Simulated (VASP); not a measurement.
Here is a VASP 6.6.1 calculation.

Contents of POSCAR:

```
InBi
1.0
    0.0000000000      3.3835383100      3.3835383100
    3.3835383100      0.0000000000      3.3835383100
    3.3835383100      3.3835383100      0.0000000000
Bi In
1 1
Direct
    0.7558100000      0.7380000000      0.7343370000
    0.0349480000     -0.0067330000     -0.0266640000
```

The input INCAR.step1:

```
SYSTEM = InBi
ALGO = Normal
EDIFF = 1E-6
ENCUT = 520
GGA = PE
GGA_COMPAT = .False.
ISIF = 2
ISMEAR = 1
IVDW = 4
LASPH = .True.
LCHARG = .True.
LORBIT = 11
LREAL = .False.
LSORBIT = .True.
LWAVE = .False.
MAGMOM = 0 0 0 0 0 0
NELM = 100
PREC = Accurate
SIGMA = 0.2
```

Contents of KPOINTS.step1:

```
k-points
0
Gamma
  5 5 5
  0 0 0
```

The input INCAR.step2:

```
SYSTEM = InBi
ALGO = Normal
EDIFF = 1E-6
ENCUT = 520
GGA = PE
GGA_COMPAT = .False.
ICHARG = 11
ISIF = 2
ISMEAR = 0
IVDW = 4
LASPH = .True.
LCHARG = .False.
LORBIT = 11
LREAL = .False.
LSORBIT = .True.
LWAVE = .False.
MAGMOM = 0 0 0 0 0 0
NELM = 100
PREC = Accurate
SIGMA = 0.05
```

File KPOINTS.step2:

```
path GXWKGLUWLK,UX
20
line-mode
reciprocal
 0.0000000000  0.0000000000  0.0000000000  G
 0.5000000000  0.0000000000  0.5000000000  X

 0.5000000000  0.0000000000  0.5000000000  X
 0.5000000000  0.2500000000  0.7500000000  W

 0.5000000000  0.2500000000  0.7500000000  W
 0.3750000000  0.3750000000  0.7500000000  K

 0.3750000000  0.3750000000  0.7500000000  K
 0.0000000000  0.0000000000  0.0000000000  G

 0.0000000000  0.0000000000  0.0000000000  G
 0.5000000000  0.5000000000  0.5000000000  L

 0.5000000000  0.5000000000  0.5000000000  L
 0.6250000000  0.2500000000  0.6250000000  U

 0.6250000000  0.2500000000  0.6250000000  U
 0.5000000000  0.2500000000  0.7500000000  W

 0.5000000000  0.2500000000  0.7500000000  W
 0.5000000000  0.5000000000  0.5000000000  L

 0.5000000000  0.5000000000  0.5000000000  L
 0.3750000000  0.3750000000  0.7500000000  K

 0.6250000000  0.2500000000  0.6250000000  U
 0.5000000000  0.0000000000  0.5000000000  X
```

Potentials or basis: VASP PAW PBE potentials, release 64 (Bi_d, In_d).

Run with:

```sh
$ cat potpaw_PBE.64/Bi_d/POTCAR potpaw_PBE.64/In_d/POTCAR > POTCAR
$ cp INCAR.step1 INCAR
$ cp KPOINTS.step1 KPOINTS
$ mpirun -np 1 vasp_ncl > vasp.out
$ cp INCAR.step2 INCAR
$ cp KPOINTS.step2 KPOINTS
$ mpirun -np 1 vasp_ncl > vasp.out
```

(1) Predict the dispersion energy per atom.

Results:

(1) -0.250 eV.

Caveat: the log is that of the step along the path at fixed density, whose energy, stress, charges and moments have no meaning.

Timing: the VASP run behind this (2 atoms in its input) took 15 min on one MPI rank of Intel Xeon Platinum 8488C (Sapphire Rapids). The host was shared with other jobs.
